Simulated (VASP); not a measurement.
# LiBe3 (Imm2) in VASP: single point with PBEsol

Aim: the single point of LiBe3 with PBEsol.

Everything below comes from runs of VASP 6.6.1. Logs are shortened: lines on timing, memory, paths and dates and some standing lists are left out, and cuts for length are marked.

## Step 1: The cell of the first run

It takes space group Imm2 (No. 44, orthorhombic). Conventional cell: a = 2.581 Å, b = 8.314 Å, c = 4.485 Å, α = 90.00°, β = 90.00°, γ = 90.00°. Within 3.4 Å of Li (site symmetry mm2) lie 10 Be at 2.55 to 2.60 Å and 2 Li at 2.58 Å. Be (site symmetry mm2) has 8 Be at 2.56 to 2.58 Å and 4 Li at 2.57 to 2.60 Å within 3.4 Å. Within 3.4 Å of Be (site symmetry m) lie 3 Li at 2.55 to 2.56 Å and 9 Be at 2.56 to 2.59 Å.

## Step 2: Single point, PBEsol (Mg replaced by Be, lengths x 0.853, strained)

INCAR

```
PREC = Accurate ; ENCUT = 520
EDIFF = 1E-6 ; ISMEAR = 0
SIGMA = 0.1 ; LREAL = F
LASPH = T ; NELM = 100
ALGO = Normal ; ISIF = 2
LWAVE = F ; LCHARG = T
GGA = PS ; LELF = T
LVHAR = T ; NBANDS = 12
```

KPOINTS

```
regular mesh
0
Gamma
  8 8 8
```

POSCAR

```
LiBe3
1.0
   -1.2904363742      4.1571142959      2.2423066348
    1.2904363742     -4.1571142959      2.2423066348
    1.2904363742      4.1571142959     -2.2423066348
Li Be
1 3
Direct
    0.1683720100      0.6683720100      0.5000000000
    0.6645547600      0.6645547600      0.0000000000
    0.2493025700      0.0002036200      0.2490989500
    0.7511046700      0.0002036200      0.7509010500
```

Potentials or basis: VASP PAW PBE potentials, release 64 (Li_sv, Be).

On the command line:

```sh
$ cat potpaw_PBE.64/Li_sv/POTCAR potpaw_PBE.64/Be/POTCAR > POTCAR
$ mpirun -np 1 vasp_std > vasp.out
```

OUTCAR:

```text
PREC = Accurate
   ENCUT = 520
   EDIFF = 1E-6
   ISMEAR = 0
   LREAL = F
   LASPH = T
   NELM = 100
   ISIF = 2
   GGA = PS

 ion  position               nearest neighbor table
   1  0.168  0.668  0.500-
   2  0.665  0.665  0.000-
   3  0.249  0.000  0.249-
   4  0.751  0.000  0.751-

  LATTYP: Found a body centered orthorhombic cell.
 ALAT       =     2.5808727484
 B/A-ratio  =     1.7376344000
 C/A-ratio  =     3.2214794770

  Lattice vectors:

 A1 = (  -1.2904363742,   4.1571142959,  -2.2423066348)
 A2 = (   1.2904363742,   4.1571142959,   2.2423066348)
 A3 = (   1.2904363742,  -4.1571142959,  -2.2423066348)

Analysis of symmetry for initial positions (statically):
=====================================================================
 Subroutine PRICEL returns:
 Original cell was already a primitive cell.

 Routine SETGRP: Setting up the symmetry group for a
 body centered orthorhombic supercell.

 Subroutine GETGRP returns: Found  4 space group operations
 (whereof  4 operations were pure point group operations)
 out of a pool of  8 trial point group operations.

The static configuration has the point symmetry C_2v.

Analysis of symmetry for dynamics (positions and initial velocities):
=====================================================================
 Subroutine PRICEL returns:
 Original cell was already a primitive cell.

 Routine SETGRP: Setting up the symmetry group for a
 body centered orthorhombic supercell.

 Subroutine GETGRP returns: Found  4 space group operations
 (whereof  4 operations were pure point group operations)
 out of a pool of  8 trial point group operations.

The dynamic configuration has the point symmetry C_2v.

 Subroutine INISYM returns: Found  4 space group operations
 (whereof  4 operations are pure point group operations),
 and found     1 'primitive' translations

----------------------------------------------------------------------------------------

                                     Primitive cell

  volume of cell :      48.1153

  direct lattice vectors                    reciprocal lattice vectors
    -1.290436374  4.157114296  2.242306635     0.000000000  0.120275740  0.222984668
     1.290436374 -4.157114296  2.242306635     0.387465829  0.000000000  0.222984668
     1.290436374  4.157114296 -2.242306635     0.387465829  0.120275740  0.000000000

  length of vectors
     4.896403205  4.896403205  4.896403205     0.253354329  0.447048019  0.405704354

  position of ions in fractional coordinates (direct lattice)
     0.168372010  0.668372010  0.500000000
     0.664554760  0.664554760  0.000000000
     0.249302570  0.000203620  0.249098950
     0.751104670  0.000203620  0.750901050

  ion indices of the primitive-cell ions
   primitive index   ion index
                 1           1
                 2           2
                 3           3
                 4           4

----------------------------------------------------------------------------------------

 KPOINTS: regular mesh

Automatic generation of k-mesh.
 Grid dimensions read from file:
 generate k-points for:    8    8    8

 Generating k-lattice:

  Cartesian coordinates                     Fractional coordinates (reciprocal lattice)
     0.000000000  0.015034468  0.027873083     0.125000000  0.000000000  0.000000000
     0.048433229  0.000000000  0.027873083     0.000000000  0.125000000  0.000000000
     0.048433229  0.015034468  0.000000000     0.000000000  0.000000000  0.125000000

  Length of vectors
     0.031669291  0.055881002  0.050713044

  Shift w.r.t. Gamma in fractional coordinates (k-lattice)
     0.000000000  0.000000000  0.000000000

 Subroutine IBZKPT returns following result:
 ===========================================

 Found     95 irreducible k-points:

 Following reciprocal coordinates:
            Coordinates               Weight
  0.000000  0.000000  0.000000      1.000000
  0.125000  0.000000  0.000000      4.000000
  0.250000  0.000000  0.000000      4.000000
  0.375000  0.000000  0.000000      4.000000
  0.500000  0.000000  0.000000      2.000000
  0.000000  0.125000  0.000000      4.000000
[... 16 lines left out ...]
  0.125000  0.375000  0.000000      8.000000
  0.250000  0.375000  0.000000      8.000000
 [... further k-points ...]
   k-points           NKPTS =     95   k-points in BZ     NKDIM =     95   number of bands    NBANDS=     12
   number of dos      NEDOS =    301   number of ions     NIONS =      4
   total plane-waves  NPLWV =  46656
   dimension x,y,z NGX =    36 NGY =   36 NGZ =   36
   dimension x,y,z NGXF=    72 NGYF=   72 NGZF=   72
   ions per type =               1   3
   NGX,Y,Z   is equivalent  to a cutoff of  12.22, 12.22, 12.22 a.u.
   NGXF,Y,Z  is equivalent  to a cutoff of  24.45, 24.45, 24.45 a.u.
 SYSTEM =  unknown system
   PREC   = accura    normal or accurate (medium, high low for compatibility)
   ISTART =      0    job   : 0-new  1-cont  2-samecut
   ICHARG =      2    charge: 1-file 2-atom 10-const
   ISPIN  =      1    spin polarized calculation?
   LNONCOLLINEAR =      F non collinear calculations
   LSORBIT =      F    spin-orbit coupling
   LASPH  =      T    aspherical Exc in radial PAW
   ENCUT  =  520.0 eV  38.22 Ry    6.18 a.u.   9.10  9.10  9.10*2*pi/ulx,y,z
   NELM   =    100;   NELMIN=  2; NELMDL= -5     # of ELM steps
   EDIFF  = 0.1E-05   stopping-criterion for ELM
   LREAL  =      F    real-space projection
   EDIFFG = 0.1E-04   stopping-criterion for IOM
   NSW    =      0    number of steps for IOM
   IBRION =     -1    ionic relax: 0-MD 1-quasi-New 2-CG
   NFREE  =      0    steps in history (QN), initial steepest desc. (CG)
   ISIF   =      2    stress and relaxation
   ISYM   =      2    0-nonsym 1-usesym 2-fastsym
   POTIM  = 0.5000    time-step for ionic-motion
   TEBEG  =    0.0;   TEEND  =   0.0 temperature during run
   PSTRESS=    0.0 pullay stress
   NELECT =       9.0000    total number of electrons
   NUPDOWN=      -1.0000    fix difference up-down
   EMIN   =  10.00;   EMAX   =-10.00  energy-range for DOS
   EFERMI =   0.00;   METHOD = LEGACY
   ISMEAR =     0;   SIGMA  =   0.10  broadening in eV -4-tet -1-fermi 0-gaus
   EFERMI_NEDOS =   21; number of points for ismear=-14 and -15
   IALGO  =     38    algorithm
   IMIX   =      4    mixing-type and parameters
     AMIX     =   0.40;   BMIX     =  1.00
     AMIX_MAG =   1.60;   BMIX_MAG =  1.00
  volume/ion in A,a.u.               =      12.03        81.17
  Fermi-wavevector in a.u.,A,eV,Ry     =   0.936256  1.769267 11.926524  0.876575
  Thomas-Fermi vector in A             =   2.063247
   LORBIT       =      0    0 simple, 1 ext, 2 COOP (PROOUT), +10 PAW based schemes
   GGA     = PS    functional components
   LHFCALC =     F    Hartree Fock is set to
   AEXX    =    0.0000 exact exchange contribution
   IVDW    =     0    specifies the selected vdW correction
   LEPSILON=     F    determine dielectric tensor
   LRPA    =     F    only Hartree local field effects (RPA)
 non-spin polarized calculation
 Gauss-broadening in eV      SIGMA  =   0.10
  energy-cutoff  :      520.00
  volume of cell :       48.12
 maximum number of plane-waves:      1313
   NGX = 19   NGY = 19   NGZ = 19

 number of electron       9.0000000 magnetization

 Free energy of the ion-electron system (eV)
  ---------------------------------------------------
  ext. energy  EPLUGINS =         0.00000000
  ---------------------------------------------------
  free energy    TOTEN  =       -12.39829640 eV

  energy without entropy =      -12.39007311  energy(sigma->0) =      -12.39418475

 E-fermi :   3.0358     XC(G=0):  -9.1083

 val. band max:        3.0236429969   @ k =  -0.1250   0.5000   0.1250
 cond. band min:       3.0464291021   @ k =   0.5000   0.5000   0.2500
 fundamental gap:      0.0227861053
 Fermi energy:         3.0357874356

 k-point     1 :       0.0000    0.0000    0.0000
  band No.  band energies     occupation
      1     -41.3631      2.00000
      2      -4.6479      2.00000
      3       0.7282      2.00000
      4       1.5957      2.00000
      5       2.1683      2.00000
      6       3.7468      0.00000
      7       4.3393      0.00000
      8       7.4644      0.00000
      9      12.6176      0.00000
     10      13.7289      0.00000
     11      14.9582      0.00000
     12      15.5027      0.00000

 k-point     2 :       0.1250    0.0000    0.0000
  band No.  band energies     occupation
      1     -41.3631      2.00000
      2      -4.5406      2.00000
      3       0.3806      2.00000
      4       1.2143      2.00000
      5       1.8177      2.00000
      6       4.2541      0.00000
      7       5.1294      0.00000
      8       7.8921      0.00000
      9      12.6007      0.00000
     10      13.8784      0.00000
     11      14.3075      0.00000
     12      15.3106      0.00000

 k-point     3 :       0.2500    0.0000    0.0000
  band No.  band energies     occupation
      1     -41.3631      2.00000
      2      -4.2215      2.00000
      3      -0.6607      2.00000
      4       0.8974      2.00000
      5       1.4037      2.00000
      6       5.2626      0.00000
      7       6.5321      0.00000
      8       9.0548      0.00000
      9      12.6281      0.00000
     10      12.8372      0.00000
     11      14.0985      0.00000
     12      14.1059      0.00000
[... 286 lines left out ...]
 k-point    23 :       0.1250    0.3750    0.0000
  band No.  band energies     occupation
      1     -41.3278      2.00000
      2      -0.8764      2.00000
      3       0.2764      2.00000
      4       1.6515      2.00000
      5       3.4093      0.00000
      6       5.3918      0.00000
      7       5.9856      0.00000
      8       7.1073      0.00000
      9       8.7499      0.00000
     10      10.7483      0.00000
     11      11.3415      0.00000
     12      12.0382      0.00000

 k-point    24 :       0.2500    0.3750    0.0000
  band No.  band energies     occupation
      1     -41.3278      2.00000
      2      -0.6978      2.00000
      3       0.0798      2.00000
      4       1.5728      2.00000
      5       2.9901      1.48139
      6       5.7729      0.00000
      7       6.5263      0.00000
      8       7.9185      0.00000
      9       8.8220      0.00000
     10       9.3485      0.00000
     11      11.0015      0.00000
     12      12.6718      0.00000

 [... further k-points ...]

------------------------ aborting loop because EDIFF is reached ----------------------------------------

  FORCE on cell =-STRESS in cart. coord.  units (eV):
  Direction    XX          YY          ZZ          XY          YZ          ZX
  --------------------------------------------------------------------------------------
  -------------------------------------------------------------------------------------
  Total       -4.3796790     -4.5087807     -4.4576141      0.0000000      0.0000000      0.0000000
  in kB     -145.8375313   -150.1364492   -148.4326693      0.0000000      0.0000000      0.0000000
  external PRESSURE =    -148.1355499 kB  Pullay stress =       0.0000000 kB

 VOLUME and BASIS-vectors are now :
 -----------------------------------------------------------------------------
  energy-cutoff  :      520.00
  volume of cell :       48.12
      direct lattice vectors                 reciprocal lattice vectors
    -1.290436374  4.157114296  2.242306635     0.000000000  0.120275740  0.222984668
     1.290436374 -4.157114296  2.242306635     0.387465829  0.000000000  0.222984668
     1.290436374  4.157114296 -2.242306635     0.387465829  0.120275740  0.000000000

 POSITION                                       TOTAL-FORCE (eV/Angst)
 -----------------------------------------------------------------------------------
      1.29044      0.00000      0.75508         0.000000      0.000000     -0.004640
      0.00000      0.00000      2.98027         0.000000     -0.000000     -0.047905
      0.00000      2.07107      0.00091        -0.000000      0.630028      0.026273
      0.00000      6.24316      0.00091        -0.000000     -0.630028      0.026273
 -----------------------------------------------------------------------------------
    total drift:                               -0.000001     -0.000001      0.000307

  FREE ENERGIE OF THE ION-ELECTRON SYSTEM (eV)
  ---------------------------------------------------
  free  energy   TOTEN  =       -12.3982964022 eV

  energy  without entropy=      -12.3900731053  energy(sigma->0) =      -12.39418475
```

Wall time 23 s (1 thread of Intel Xeon 6975P-C (Granite Rapids), shared host); peak memory 0.21 GiB.

Results:

* Free energy: -12.3983 eV
* Largest force: 0.631 eV/Å

Forces in eV/Å, atoms in the order of the input:
```
Li   0.000  0.000 -0.005
Be   0.000  0.000 -0.048
Be   0.000  0.630  0.026
Be   0.000 -0.630  0.026
```

Levels at points of the mesh, in eV from the Fermi level:
| k point | band 1 | band 2 | band 3 | band 4 | band 5 | band 6 | band 7 | band 8 | band 9 | band 10 |
| --- | --- | --- | --- | --- | --- | --- | --- | --- | --- | --- |
| (0.00, 0.00, 0.00) | -44.40 | -7.68 | -2.31 | -1.44 | -0.87 | 0.71 | 1.30 | 4.43 | 9.58 | 10.69 |
| (0.50, 0.00, 0.00) | -44.40 | -6.31 | -5.44 | -2.39 | -1.96 | 4.39 | 5.04 | 7.07 | 7.96 | 9.83 |
| (0.00, 0.50, 0.00) | -44.36 | -2.50 | -1.71 | -1.44 | -0.68 | 1.30 | 2.90 | 4.02 | 5.89 | 6.38 |
| (0.50, 0.50, 0.00) | -44.36 | -2.98 | -2.87 | -0.21 | 0.70 | 2.89 | 3.49 | 3.79 | 4.64 | 6.21 |
| (0.50, 0.50, 0.50) | -44.40 | -6.55 | -5.46 | -2.31 | -1.01 | 3.91 | 5.76 | 6.22 | 7.72 | 8.37 |

Caveat: the cell differs from its parent crystal (Mg replaced by Be, lengths x 0.853, strained); the cutoff is under 1.25 times the usual one of these potentials, so pressure, stress and relaxed cells hold a basis-set (Pulay) error; the PAW data sets were made with another functional, which shifts forces and pressure a little.
